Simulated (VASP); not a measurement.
# Cr2FeS4 (Daubreelite) with r2SCAN + rVV10: from relaxation to properties, part 3 of 6

How well does r2SCAN + rVV10 reproduce what experiment finds for Cr2FeS4 (Daubreelite)? The cell is relaxed first, and properties follow on it. The start is a cell from a database of measured crystal structures.

VASP 6.6.1; r2SCAN with rVV10, spin-polarised from a ferromagnetic start; plane waves and PAW (Cr_pv, Fe, S).

Still holding for the runs below: The magnetic state follows from one typed start and may not be the lowest. The k-mesh is coarse for a metal.

So far, moment of the cell, from the last line of the log (μB): step 2 (relaxing cell and atoms (r2SCAN + rVV10)) 20. The relaxed cell has a = 9.971 Å (conventional setting).

## (3) Single point with fields (r2SCAN + rVV10)

A single point on the relaxed cell gives a clean self-consistent state, with density, ELF and potential written out.

Input file INCAR:

```
SYSTEM = Cr2FeS4
PREC = Accurate
ENCUT = 400
EDIFF = 1E-06
NELM = 100
ISMEAR = 0
SIGMA = 0.05
LREAL = .FALSE.
ALGO = Normal
METAGGA = R2SCAN
LUSE_VDW = .TRUE.
IVDW_NL = 2
BPARAM = 11.95
CPARAM = 0.0093
LASPH = .TRUE.
NBANDS = 88
ISPIN = 2
MAGMOM = 3 3 3 3 3 3 0 0 0 0 0 0 0 0
LMAXMIX = 4
LORBIT = 11
LWAVE = .FALSE.
LCHARG = .TRUE.
ISIF = 2
LELF = .TRUE.
LVHAR = .TRUE.
```

Input file POSCAR:

```
Cr2FeS4
1.0
    0.0000000000      4.9853606651      4.9853606651
    4.9853606651      0.0000000000      4.9853606651
    4.9853606651      4.9853606651      0.0000000000
Cr Fe S
4 2 8
Direct
    0.1250000000      0.1250000000      0.1250000000
    0.6250000000      0.1250000000      0.1250000000
    0.1250000000      0.1250000000      0.6250000000
    0.1250000000      0.6250000000      0.1250000000
    0.7500000000      0.7500000000      0.7500000000
    0.5000000000      0.5000000000      0.5000000000
    0.8835634146      0.8835634146      0.8835634146
    0.9006902439      0.3664365854      0.3664365854
    0.8835634146      0.8835634146      0.3493097561
    0.3664365854      0.9006902439      0.3664365854
    0.3493097561      0.8835634146      0.8835634146
    0.3664365854      0.3664365854      0.3664365854
    0.8835634146      0.3493097561      0.8835634146
    0.3664365854      0.3664365854      0.9006902439
```

Input file KPOINTS:

```
Automatic mesh
0
Gamma
4 4 4
0 0 0
```

The projector-augmented-wave data sets are Cr_pv, Fe and S (PBE family, release 64).

Launch:

```
$ mpirun -np 8 vasp_std
```

The log of the run:

```text
[banner, memory and clock lines left out]
running    8 mpi-ranks, on    1 nodes
 distrk:  each k-point on    8 cores,    1 groups
 distr:  one band on    1 cores,    8 groups

 POSCAR found type information on POSCAR CrFeS
 POSCAR found :  3 types and      14 ions
 [... a notice as in an earlier step ...]

 [... a notice as in an earlier step ...]

 [... a notice as in an earlier step ...]

 LDA part: xc-table for (None), standard interpolation
 POSCAR, INCAR and KPOINTS ok, starting setup
 FFT: planning ... GRIDC
 FFT: planning ... GRID_SOFT
 FFT: planning ... GRID
 WAVECAR not read
 entering main loop
       N       E                     dE             d eps       ncg     rms          rms(c)
Total rVV10 correction in eV:      2.5417767   121.6274641
DAV:   1     0.104178728001E+04    0.10418E+04   -0.46920E+04  3160   0.109E+03
DAV:   2    -0.609804424412E+02   -0.11028E+04   -0.10296E+04  2896   0.342E+02
DAV:   3    -0.188771337689E+03   -0.12779E+03   -0.12019E+03  3216   0.125E+02
DAV:   4    -0.195659196416E+03   -0.68879E+01   -0.67885E+01  3624   0.309E+01
DAV:   5    -0.195984830765E+03   -0.32563E+00   -0.32489E+00  4224   0.668E+00    0.398E+01
Total rVV10 correction in eV:      2.4785843   121.6274587
DAV:   6    -0.195202472960E+03    0.78236E+00   -0.17036E+02  3888   0.109E+02    0.974E+01
Total rVV10 correction in eV:      2.5096454   121.6274586
DAV:   7    -0.161545811738E+03    0.33657E+02   -0.85351E+01  3832   0.832E+01    0.309E+01
Total rVV10 correction in eV:      2.5285084   121.6274587
DAV:   8    -0.162294136770E+03   -0.74833E+00   -0.19022E+01  4064   0.335E+01    0.156E+01
Total rVV10 correction in eV:      2.5589040   121.6274584
DAV:   9    -0.162602562264E+03   -0.30843E+00   -0.43983E+00  4112   0.180E+01    0.103E+01
Total rVV10 correction in eV:      2.5827947   121.6274587
DAV:  10    -0.162765892049E+03   -0.16333E+00   -0.43309E-01  3592   0.288E+00    0.437E+00
Total rVV10 correction in eV:      2.6044543   121.6274587
DAV:  11    -0.162803130355E+03   -0.37238E-01   -0.15927E-01  4200   0.262E+00    0.166E+00
Total rVV10 correction in eV:      2.6084950   121.6274587
DAV:  12    -0.162810646379E+03   -0.75160E-02   -0.24216E-02  3512   0.787E-01    0.920E-01
Total rVV10 correction in eV:      2.6102351   121.6274587
DAV:  13    -0.162811999397E+03   -0.13530E-02   -0.26073E-03  4304   0.415E-01    0.637E-01
Total rVV10 correction in eV:      2.6109396   121.6274587
DAV:  14    -0.162811950823E+03    0.48574E-04   -0.86170E-04  4016   0.145E-01    0.345E-01
Total rVV10 correction in eV:      2.6113969   121.6274587
DAV:  15    -0.162811647333E+03    0.30349E-03   -0.19472E-04  3728   0.122E-01    0.107E-01
Total rVV10 correction in eV:      2.6116813   121.6274587
DAV:  16    -0.162811723001E+03   -0.75668E-04   -0.60276E-05  3936   0.533E-02    0.542E-02
Total rVV10 correction in eV:      2.6118165   121.6274587
DAV:  17    -0.162811729343E+03   -0.63419E-05   -0.20871E-05  3696   0.257E-02    0.217E-02
Total rVV10 correction in eV:      2.6118559   121.6274587
DAV:  18    -0.162811751412E+03   -0.22069E-04   -0.68385E-06  3504   0.286E-02    0.652E-03
Total rVV10 correction in eV:      2.6118562   121.6274587
DAV:  19    -0.162811757924E+03   -0.65117E-05   -0.22664E-06  2320   0.652E-03    0.384E-03
Total rVV10 correction in eV:      2.6118585   121.6274587
DAV:  20    -0.162811757089E+03    0.83457E-06   -0.19031E-07  1832   0.242E-03
Total rVV10 correction in eV:      2.6118393   121.6274587
Total rVV10 correction in eV:      2.6118510   121.6274587
   1 F= -.16281176E+03 E0= -.16280015E+03  d E =-.232209E-01  mag=    19.9999
```

Wall time 3 min (8 MPI ranks of AMD EPYC 9R45, shared host); peak memory 1.9 GiB; 19 min of CPU time.

OUTCAR, selected parts (step 3):

```text
  LATTYP: Found a face centered cubic cell.
 ALAT       =     9.9707213302

 Found      8 irreducible k-points:

   NELECT =     112.0000    total number of electrons

 E-fermi :   5.6581

 spin component 1
 k-point     1 :       0.0000    0.0000    0.0000
  band No.  band energies     occupation
    ...
     62       4.0553      1.00000
     63       4.0553      1.00000
     64       5.2388      1.00000
     65       5.2388      1.00000
     66       5.2388      1.00000
     67       6.8807      0.00000
     68       6.8807      0.00000
     69       6.8807      0.00000
     70       6.8880      0.00000
     71       7.7643      0.00000
    ...

 k-point     2 :       0.2500    0.0000    0.0000
  band No.  band energies     occupation
    ...
     62       4.1518      1.00000
     63       4.1718      1.00000
     64       4.7976      1.00000
     65       5.1795      1.00000
     66       5.1796      1.00000
     67       6.8862      0.00000
     68       6.8865      0.00000
     69       6.8865      0.00000
     70       6.8941      0.00000
     71       7.3966      0.00000
    ...

 k-point     3 :       0.5000    0.0000    0.0000
  band No.  band energies     occupation
    ...
     62       4.5557      1.00000
     63       4.6140      1.00000
     64       4.6140      1.00000
     65       4.8391      1.00000
     66       4.8391      1.00000
     67       6.8898      0.00000
     68       6.8900      0.00000
     69       6.8900      0.00000
     70       6.8956      0.00000
     71       7.0736      0.00000
    ...

 k-point     4 :       0.2500    0.2500    0.0000
  band No.  band energies     occupation
    ...
     62       4.2533      1.00000
     63       4.3738      1.00000
     64       4.5074      1.00000
     65       5.2067      1.00000
     66       5.2067      1.00000
     67       6.8846      0.00000
     68       6.8878      0.00000
     69       6.8878      0.00000
     70       6.8926      0.00000
     71       7.1047      0.00000
    ...

  Total       -0.0159779     -0.0159779     -0.0159779     -0.0000000     -0.0000000     -0.0000000
  in kB       -0.1033021     -0.1033021     -0.1033021     -0.0000000     -0.0000000     -0.0000000
  external PRESSURE =      -0.1033021 kB  Pullay stress =       0.0000000 kB

  energy-cutoff  :      400.00
  volume of cell :      247.81
      direct lattice vectors                 reciprocal lattice vectors
     0.000000000  4.985360665  4.985360665    -0.100293646  0.100293646  0.100293646
     4.985360665  0.000000000  4.985360665     0.100293646 -0.100293646  0.100293646
     4.985360665  4.985360665  0.000000000     0.100293646  0.100293646 -0.100293646

 POSITION                                       TOTAL-FORCE (eV/Angst)
 -----------------------------------------------------------------------------------
      1.24634      1.24634      1.24634        -0.000000     -0.000000     -0.000000
      1.24634      3.73902      3.73902        -0.000000     -0.000000     -0.000000
      3.73902      3.73902      1.24634        -0.000000     -0.000000     -0.000000
      3.73902      1.24634      3.73902        -0.000000     -0.000000     -0.000000
      7.47804      7.47804      7.47804        -0.000000     -0.000000     -0.000000
      4.98536      4.98536      4.98536        -0.000000     -0.000000     -0.000000
      8.80976      8.80976      8.80976        -0.002491     -0.002491     -0.002491
      3.65364      6.31708      6.31708         0.002491     -0.002491     -0.002491
      6.14632      6.14632      8.80976         0.002491      0.002491     -0.002491
      6.31708      3.65364      6.31708        -0.002491      0.002491     -0.002491
      8.80976      6.14632      6.14632        -0.002491      0.002491      0.002491
      3.65364      3.65364      3.65364         0.002491      0.002491      0.002491
      6.14632      8.80976      6.14632         0.002491     -0.002491      0.002491
      6.31708      6.31708      3.65364        -0.002491     -0.002491      0.002491
 -----------------------------------------------------------------------------------
    total drift:                                0.000000      0.000000      0.000000

  FREE ENERGIE OF THE ION-ELECTRON SYSTEM (eV)
  ---------------------------------------------------
  free  energy   TOTEN  =      -162.8117570892 eV

  energy  without entropy=     -162.7885361536  energy(sigma->0) =     -162.80014662

[... 8 parts as in an earlier step ...]

[... 10 further parts left out ...]
```

With spin, VASP writes an ELF for each channel.

Numbers from this step:

```
SCF cycles                                        : 20
free energy (TOTEN)                               : -162.8118 eV
energy at zero smearing                           : -162.8001 eV
pressure                                          : -0.01033 GPa
moment of the cell, from the last line of the log : 20.00 μB
```

Valence electrons inside each PAW sphere by angular momentum. Sphere charges, by row:

```csv
atom,s (e),p (e),d (e),tot (e)
Cr1,0.421,6.281,4.026,10.73
Cr2,0.421,6.281,4.026,10.73
Cr3,0.421,6.281,4.026,10.73
Cr4,0.421,6.281,4.026,10.73
Fe5,0.381,0.445,6.04,6.865
Fe6,0.381,0.445,6.04,6.865
S7,1.314,2.463,0,3.777
S8,1.314,2.463,0,3.777
S9,1.314,2.463,0,3.777
S10,1.314,2.463,0,3.777
S11,1.314,2.463,0,3.777
S12,1.314,2.463,0,3.777
S13,1.314,2.463,0,3.777
S14,1.314,2.463,0,3.777
```

Spin density in the ac plane at fractional y = 0.349, with atoms of S within 0.2 Å of it.

Ten even steps from '_' (-0.02 e/Å³) to '@' (0.25 e/Å³), each cell a mean:
```
..........__________............______..
__........____________........__________
______________....______________________
________________________________________
______________________________________..
..________________....______________....
......__________..::::....__________....
::::....________..--**++::..________....
::::::..________..--@@@@++..________....
..::::....________::**@@**::..________..
........____________::----::..__________
__......______..______......______..____
______..________..________________..____
______..________________________________
______......____________________________
______......________..______________....
..........................__________....
::......________....::::....________....
::::....________....::::::..________....
::::::..__________....::::....________..
```
Columns run along a (7.1 Å), rows up along c (7.1 Å). Atoms in or near the plane, at fractional coordinates: S at (0.90, 0.37), S at (0.37, 0.37), S at (0.88, 0.88), S at (0.37, 0.90).

ELF of down spins in the ac plane at fractional y = 0.349, with atoms of S within 0.2 Å of it. It is the smooth field of the valence electrons, not physical close to the nuclei.

Ten even steps from '_' (0.02) to '@' (0.87), each cell a mean:
```
##::..**@@@@##**%%@@%%::..++@@@@%%%%@@@@
@@++..--%%@@##==**@@@@**..--%%@@##==**@@
@@%%--..**@@@@****%%@@##::..**@@%%++==%%
@@%%==__::##@@@@@@@@@@%%==__::##@@%%##%%
@@%%++..__--##@@@@@@@@%%==____--##@@@@@@
@@##==______::++##%%%%**--______::**%%@@
**==..______....::----::::..______..--++
....__..--==--::....____..::--====::....
____..==##%%%%##==..______::**%%%%##**::
--__::**@@@@@@@@%%++______--%%@@@@@@@@%%
%%--::**@@@@@@@@@@@@++....--%%@@@@%%@@@@
@@**::==@@@@##++%%@@%%==..::##@@@@****%%
@@%%--::##@@##==++@@@@##::..++@@@@**==**
%%%%++..--%%%%####@@@@%%--..::##@@@@####
@@%%++....==%%@@@@@@@@%%==____--##@@@@@@
@@%%==..__..--##@@@@@@##--______::**%%@@
**++::........::==****==..____..__..--**
::....::==++++--::::::..__..==++==--....
____..++%%%%%%%%**--____..==##%%%%%%++::
::__::**@@@@%%@@@@%%--__..**@@@@@@@@@@##
```
Columns run along a (7.1 Å), rows up along c (7.1 Å). Atoms in or near the plane, at fractional coordinates: S at (0.90, 0.37), S at (0.37, 0.37), S at (0.88, 0.88), S at (0.37, 0.90).

Electrostatic potential energy in the ac plane at fractional y = 0.349, with atoms of S within 0.2 Å of it. With pseudopotentials it is smooth inside the atoms' cores, unlike the true potential.

Ten even steps from '_' (-89 eV) to '@' (4 eV), each cell a mean:
```
@@@@@@@@@@++..__--%%@@@@@@@@@@**::::==%%
@@@@@@@@@@**..____==@@@@@@@@@@##..____==
##@@@@@@@@%%==..__--%%@@@@@@@@%%==____::
##@@@@@@@@@@%%++==++%%@@@@@@@@@@##==..::
%%@@@@@@@@@@@@@@%%%%@@@@@@@@@@@@@@%%##**
@@@@@@@@@@@@@@@@@@@@@@@@@@@@@@@@@@@@@@@@
@@@@@@@@@@@@@@@@@@@@@@@@@@@@@@@@@@@@@@@@
@@@@@@@@@@@@@@@@@@@@%%%%@@@@@@@@@@@@@@@@
@@@@@@@@@@@@@@@@@@@@%%%%%%@@@@@@@@@@@@@@
@@@@@@@@@@%%%%%%@@@@%%%%%%@@@@@@%%%%@@@@
@@@@@@@@@@**--==##@@@@@@@@@@@@%%++--==%%
%%@@@@@@@@++..__::##@@@@@@@@@@%%==____--
**@@@@@@@@##::____==%%@@@@@@@@@@++..____
++%%@@@@@@@@**::..--%%@@@@@@@@@@%%==....
##%%@@@@@@@@@@##++**%%@@@@@@@@@@@@%%**++
@@@@@@@@@@@@@@@@@@@@@@@@@@@@@@@@@@@@@@@@
@@@@@@@@@@@@@@@@@@@@@@@@@@@@@@@@@@@@@@@@
@@@@@@@@@@@@@@@@@@@@@@@@@@@@@@@@@@@@@@@@
@@@@@@@@@@%%%%@@@@@@@@@@@@@@@@@@@@@@@@@@
@@@@@@@@@@##++**%%@@@@@@@@@@@@%%####@@@@
```
Columns run along a (7.1 Å; values clipped at the 3rd and 97th percentile), rows up along c (7.1 Å). Atoms in or near the plane, at fractional coordinates: S at (0.90, 0.37), S at (0.37, 0.37), S at (0.88, 0.88), S at (0.37, 0.90).

In this run the pressure is -0.01 GPa, small enough to go on.

[end of part 3 of 6]

[Lines on the potential files, build, host, timing and source positions are cut from VASP's logs without a mark.]

[Logs are printed without paths, hosts, clocks, repeated set-up lines and the standing remarks that a program may print on its own settings, such as how far it seeks lower states.]

[Hosts, paths, dates, database ids (printed as entryN), source tags and the programs' standing remarks are cut or masked in the printed files.]

[A measured line is paired with the nearest computed mode of its activity, which favours agreement.]

[In band tables of VASP the shares of atoms and orbitals are scaled to a sum of 1 inside the atoms' spheres.]
